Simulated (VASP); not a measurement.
# Te2Au (C2/m) in VASP: electric field gradients with PBEsol

Aim: the electric field gradients of Te2Au with PBEsol.

All numbers are computed with VASP 6.6.1; they aren't measurements. Logs are shortened: lines on timing, memory, paths and dates and some standing lists are left out, and cuts for length are marked.

**1. The cell of the first run**

The typed cell holds 3 atoms: a = 4.157 Å, b = 4.157 Å, c = 5.092 Å, α = 90.00°, β = 90.00°, γ = 60.00°.

**2. Electric field gradients, PBEsol**

Input file INCAR:

```
PREC = Accurate ; ENCUT = 520
EDIFF = 1E-8 ; ISMEAR = -1
SIGMA = 0.15 ; LREAL = False
LASPH = True ; NELM = 80
ALGO = Normal ; ISIF = 2
LWAVE = False ; LCHARG = False
GGA = PS ; LEFG = True
NBANDS = 18
```

Input file KPOINTS:

```
Automatic mesh
0
Gamma
  12 12 8
```

Input file POSCAR:

```
Te2Au
1.0
    3.5997711523     -2.0781813075      0.0012097651
    3.5997711523      2.0781813075      0.0012097651
   -0.0016620878      0.0000000000      5.0920947902
Te Au
2 1
Direct
    0.6665566183      0.6665566183      0.2888394888
    0.3334433817      0.3334433817      0.7111605112
    0.0000000000      0.0000000000      0.0000000000
```

Potentials or basis: VASP PAW PBE potentials, release 64 (Te, Au).

On the command line:

```sh
$ cat potpaw_PBE.64/Te/POTCAR potpaw_PBE.64/Au/POTCAR > POTCAR
$ mpirun -np 1 vasp_std > vasp.out
```

OUTCAR:

```text
PREC = Accurate
   ENCUT = 520
   EDIFF = 1E-8
   ISMEAR = -1
   LREAL = False
   LASPH = True
   NELM = 80
   ISIF = 2
   GGA = PS

 ion  position               nearest neighbor table
   1  0.667  0.667  0.289-   3 2.81   3 2.81   3 2.82   2 3.22   2 3.22   2 3.22
   2  0.333  0.333  0.711-   3 2.81   3 2.81   3 2.82   1 3.22   1 3.22   1 3.22
   3  0.000  0.000  0.000-   1 2.81   1 2.81   2 2.81   2 2.81   1 2.82   2 2.82

  LATTYP: Found a simple monoclinic cell.
 ALAT       =     4.1563626150
 B/A-ratio  =     1.2251325337
 C/A-ratio  =     1.0000532876
 COS(beta)  =    -0.4999733576

  Lattice vectors:

 A1 = (   0.0000000000,  -4.1563626150,   0.0000000000)
 A2 = (  -0.0016620878,   0.0000000000,   5.0920947902)
 A3 = (  -3.5997711523,   2.0781813075,  -0.0012097651)

Analysis of symmetry for initial positions (statically):
=====================================================================
 Subroutine PRICEL returns:
 Original cell was already a primitive cell.

 Routine SETGRP: Setting up the symmetry group for a
 simple monoclinic supercell.

 Subroutine GETGRP returns: Found  2 space group operations
 (whereof  2 operations were pure point group operations)
 out of a pool of  4 trial point group operations.

The static configuration has the point symmetry S_2 .

Analysis of symmetry for dynamics (positions and initial velocities):
=====================================================================
 Subroutine PRICEL returns:
 Original cell was already a primitive cell.

 Routine SETGRP: Setting up the symmetry group for a
 simple monoclinic supercell.

 Subroutine GETGRP returns: Found  2 space group operations
 (whereof  2 operations were pure point group operations)
 out of a pool of  4 trial point group operations.

The dynamic configuration has the point symmetry S_2 .

 Subroutine INISYM returns: Found  2 space group operations
 (whereof  2 operations are pure point group operations),
 and found     1 'primitive' translations

----------------------------------------------------------------------------------------

                                     Primitive cell

  volume of cell :      76.1877

  direct lattice vectors                    reciprocal lattice vectors
     3.599771152 -2.078181307  0.001209765     0.138897703 -0.240594985  0.000045337
     3.599771152  2.078181307  0.001209765     0.138897703  0.240594985  0.000045337
    -0.001662088  0.000000000  5.092094790    -0.000065998  0.000000000  0.196382811

  length of vectors
     4.156584097  4.156584097  5.092095061     0.277810224  0.277810224  0.196382822

  position of ions in fractional coordinates (direct lattice)
     0.666556618  0.666556618  0.288839489
     0.333443382  0.333443382  0.711160511
     0.000000000  0.000000000  0.000000000

  ion indices of the primitive-cell ions
   primitive index   ion index
                 1           1
                 2           2
                 3           3

----------------------------------------------------------------------------------------

 KPOINTS: Automatic mesh

Automatic generation of k-mesh.
 Grid dimensions read from file:
 generate k-points for:   12   12    8

 Generating k-lattice:

  Cartesian coordinates                     Fractional coordinates (reciprocal lattice)
     0.011574809 -0.020049582  0.000003778     0.083333333  0.000000000  0.000000000
     0.011574809  0.020049582  0.000003778     0.000000000  0.083333333  0.000000000
    -0.000008250  0.000000000  0.024547851     0.000000000  0.000000000  0.125000000

  Length of vectors
     0.023150852  0.023150852  0.024547853

  Shift w.r.t. Gamma in fractional coordinates (k-lattice)
     0.000000000  0.000000000  0.000000000

 Subroutine IBZKPT returns following result:
 ===========================================

 Found    580 irreducible k-points:

 Following reciprocal coordinates:
            Coordinates               Weight
  0.000000  0.000000  0.000000      1.000000
  0.083333  0.000000  0.000000      2.000000
 -0.000000 -0.083333  0.000000      2.000000
  0.166667  0.000000  0.000000      2.000000
 -0.000000 -0.166667 -0.000000      2.000000
  0.250000  0.000000  0.000000      2.000000
[... 16 lines left out ...]
  0.500000  0.083333  0.000000      2.000000
 -0.083333  0.500000  0.000000      2.000000
 [... further k-points ...]
   k-points           NKPTS =    580   k-points in BZ     NKDIM =    580   number of bands    NBANDS=     18
   number of dos      NEDOS =    301   number of ions     NIONS =      3
   total plane-waves  NPLWV =  40960
   dimension x,y,z NGX =    32 NGY =   32 NGZ =   40
   dimension x,y,z NGXF=    64 NGYF=   64 NGZF=   80
   ions per type =               2   1
   NGX,Y,Z   is equivalent  to a cutoff of  12.80, 12.80, 13.06 a.u.
   NGXF,Y,Z  is equivalent  to a cutoff of  25.60, 25.60, 26.12 a.u.
 SYSTEM =  unknown system
   PREC   = accura    normal or accurate (medium, high low for compatibility)
   ISTART =      0    job   : 0-new  1-cont  2-samecut
   ICHARG =      2    charge: 1-file 2-atom 10-const
   ISPIN  =      1    spin polarized calculation?
   LNONCOLLINEAR =      F non collinear calculations
   LSORBIT =      F    spin-orbit coupling
   LASPH  =      T    aspherical Exc in radial PAW
   ENCUT  =  520.0 eV  38.22 Ry    6.18 a.u.   7.73  7.73  9.47*2*pi/ulx,y,z
   NELM   =     80;   NELMIN=  2; NELMDL= -5     # of ELM steps
   EDIFF  = 0.1E-07   stopping-criterion for ELM
   LREAL  =      F    real-space projection
   EDIFFG = 0.1E-06   stopping-criterion for IOM
   NSW    =      0    number of steps for IOM
   IBRION =     -1    ionic relax: 0-MD 1-quasi-New 2-CG
   NFREE  =      0    steps in history (QN), initial steepest desc. (CG)
   ISIF   =      2    stress and relaxation
   ISYM   =      2    0-nonsym 1-usesym 2-fastsym
   POTIM  = 0.5000    time-step for ionic-motion
   TEBEG  =    0.0;   TEEND  =   0.0 temperature during run
   PSTRESS=    0.0 pullay stress
   NELECT =      23.0000    total number of electrons
   NUPDOWN=      -1.0000    fix difference up-down
   EMIN   =  10.00;   EMAX   =-10.00  energy-range for DOS
   EFERMI =   0.00;   METHOD = LEGACY
   ISMEAR =    -1;   SIGMA  =   0.15  broadening in eV -4-tet -1-fermi 0-gaus
   EFERMI_NEDOS =   21; number of points for ismear=-14 and -15
   IALGO  =     38    algorithm
   IMIX   =      4    mixing-type and parameters
     AMIX     =   0.40;   BMIX     =  1.00
     AMIX_MAG =   1.60;   BMIX_MAG =  1.00
  volume/ion in A,a.u.               =      25.40       171.38
  Fermi-wavevector in a.u.,A,eV,Ry     =   1.098220  2.075334 16.409798  1.206086
  Thomas-Fermi vector in A             =   2.234593
   LORBIT       =      0    0 simple, 1 ext, 2 COOP (PROOUT), +10 PAW based schemes
   GGA     = PS    functional components
   LHFCALC =     F    Hartree Fock is set to
   AEXX    =    0.0000 exact exchange contribution
   IVDW    =     0    specifies the selected vdW correction
   LEPSILON=     F    determine dielectric tensor
   LRPA    =     F    only Hartree local field effects (RPA)
 non-spin polarized calculation
  energy-cutoff  :      520.00
  volume of cell :       76.19
 maximum number of plane-waves:      2083
   NGX = 15   NGY = 15   NGZ = 19

 number of electron      23.0000001 magnetization

 Free energy of the ion-electron system (eV)
  ---------------------------------------------------
  ext. energy  EPLUGINS =         0.00000000
  ---------------------------------------------------
  free energy    TOTEN  =       -11.33982821 eV

  energy without entropy =      -11.22836633  energy(sigma->0) =      -11.28409727

 E-fermi :   7.8777     XC(G=0): -10.5611

 val. band max:        7.8594215590   @ k =  -0.2500   0.2500   0.0000
 cond. band min:       7.8870799405   @ k =   0.0833   0.5000  -0.2500
 fundamental gap:      0.0276583814
 Fermi energy:         7.8777457691

 k-point     1 :       0.0000    0.0000    0.0000
  band No.  band energies     occupation
      1      -5.7778      2.00000
      2      -2.2277      2.00000
      3       1.3478      2.00000
      4       2.0359      2.00000
      5       2.0369      2.00000
      6       3.2383      2.00000
[... 10 lines left out ...]
     17      13.7257      0.00000
     18      16.6818      0.00000
[... 466 lines left out ...]
      2      -3.3951      2.00000
      3       1.4521      2.00000
      4       2.3892      2.00000
      5       2.7346      2.00000
      6       3.3042      2.00000
[... 10 lines left out ...]
     17      14.2537      0.00000
     18      16.4541      0.00000

 [... further k-points ...]

------------------------ aborting loop because EDIFF is reached ----------------------------------------

  FORCE on cell =-STRESS in cart. coord.  units (eV):
  Direction    XX          YY          ZZ          XY          YZ          ZX
  --------------------------------------------------------------------------------------
  -------------------------------------------------------------------------------------
  Total       -0.0519237     -0.0500996     -0.0417532      0.0000000     -0.0000000      0.0009796
  in kB       -1.0919221     -1.0535623     -0.8780421      0.0000003     -0.0000004      0.0206009
  external PRESSURE =      -1.0078421 kB  Pullay stress =       0.0000000 kB

 VOLUME and BASIS-vectors are now :
 -----------------------------------------------------------------------------
  energy-cutoff  :      520.00
  volume of cell :       76.19
      direct lattice vectors                 reciprocal lattice vectors
     3.599771152 -2.078181307  0.001209765     0.138897703 -0.240594985  0.000045337
     3.599771152  2.078181307  0.001209765     0.138897703  0.240594985  0.000045337
    -0.001662088  0.000000000  5.092094790    -0.000065998  0.000000000  0.196382811

 POSITION                                       TOTAL-FORCE (eV/Angst)
 -----------------------------------------------------------------------------------
      4.79842      0.00000      1.47241         0.000684     -0.000000     -0.002819
      2.39946      0.00000      3.62210        -0.000684      0.000000      0.002819
      0.00000      0.00000      0.00000        -0.000000     -0.000000      0.000000
 -----------------------------------------------------------------------------------
    total drift:                               -0.000000      0.000000      0.000000

  FREE ENERGIE OF THE ION-ELECTRON SYSTEM (eV)
  ---------------------------------------------------
  free  energy   TOTEN  =       -11.3398282113 eV

  energy  without entropy=      -11.2283663279  energy(sigma->0) =      -11.28409727

 Electric field gradients (V/A^2)
---------------------------------------------------------------------
 ion       V_xx      V_yy      V_zz      V_xy      V_xz      V_yz
---------------------------------------------------------------------
   1     -20.862   -21.442    42.304     0.000    -0.434    -0.000
   2     -20.862   -21.442    42.304     0.000    -0.434    -0.000
   3     -31.979   -33.168    65.147     0.000    -0.664    -0.000
---------------------------------------------------------------------

 Electric field gradients after diagonalization (V/A^2)
 (convention: |V_zz| > |V_xx| > |V_yy|)
----------------------------------------------------------------------
 ion       V_xx      V_yy      V_zz     asymmetry (V_yy - V_xx)/ V_zz
----------------------------------------------------------------------
   1     -21.442   -20.865    42.307       0.014
   2     -21.442   -20.865    42.307       0.014
   3     -33.168   -31.983    65.151       0.018
----------------------------------------------------------------------

           NMR quadrupolar parameters

 Cq : quadrupolar parameter    Cq=e*Q*V_zz/h
 eta: asymmetry parameters     (V_yy - V_xx)/ V_zz
 Q  : nuclear electric quadrupole moment in mb (millibarn)
----------------------------------------------------------------------
 ion       Cq(MHz)       eta       Q (mb)
----------------------------------------------------------------------
   1       0.102       0.014       1.000
   2       0.102       0.014       1.000
   3       0.158       0.018       1.000
----------------------------------------------------------------------
```

Wall time 9.8 min (1 thread of Intel Xeon Platinum 8259CL at 2.50GHz (Skylake/Cascade Lake), shared host); peak memory 0.84 GiB.

What came out:

```yaml
Free_energy: -11.3398 eV
Pressure: -0.1 GPa
Band_gap_on_the_k_mesh: zero (an odd number of electrons rules out a gap without spin polarisation)
Largest_electric_field_gradient_by_atom: Te +42.3; Au +65.2 V/Å²
```

Forces in eV/Å, atoms in the order of the input:
```
Te   0.001  0.000 -0.003
Te  -0.001  0.000  0.003
Au   0.000  0.000  0.000
```

Levels at points of the mesh, in eV from the Fermi level:
```
           k point  band 8  band 9  band 10  band 11  band 12  band 13  band 14  band 15
(0.00, 0.00, 0.00)   -3.71   -0.42    -0.41    -0.33    -0.32     1.06     2.96     3.15
(0.50, 0.00, 0.00)   -3.69   -3.62    -3.49    -2.65    -0.96     2.02     3.59     4.60
(0.00, 0.50, 0.00)   -3.69   -3.62    -3.49    -2.65    -0.96     2.02     3.59     4.60
(0.50, 0.50, 0.00)   -3.69   -3.62    -3.49    -2.65    -0.97     2.02     3.59     4.61
(0.00, 0.00, 0.50)   -2.10   -2.09    -1.57    -1.57     1.41     1.41     4.02     4.67
(0.50, 0.00, 0.50)   -4.40   -4.18    -1.71    -0.92    -0.69     0.40     4.04     4.66
(0.00, 0.50, 0.50)   -4.40   -4.18    -1.71    -0.92    -0.69     0.40     4.04     4.66
(0.50, 0.50, 0.50)   -4.40   -4.18    -1.71    -0.92    -0.68     0.40     4.04     4.66
```

Electric field gradients, principal values (V/Å²):
```tsv
atom	least	middle	greatest (by size)
1 Te	-20.865	-21.442	42.307
2 Te	-20.865	-21.442	42.307
3 Au	-31.983	-33.168	65.151
```

Caveat: without QUAD_EFG the Cq values of the log hold for a quadrupole moment of 1 mb, not for the nuclei; the PAW data sets were made with another functional, which shifts forces and pressure a little; spin-orbit coupling is left out, which moves the levels of the heavy elements.
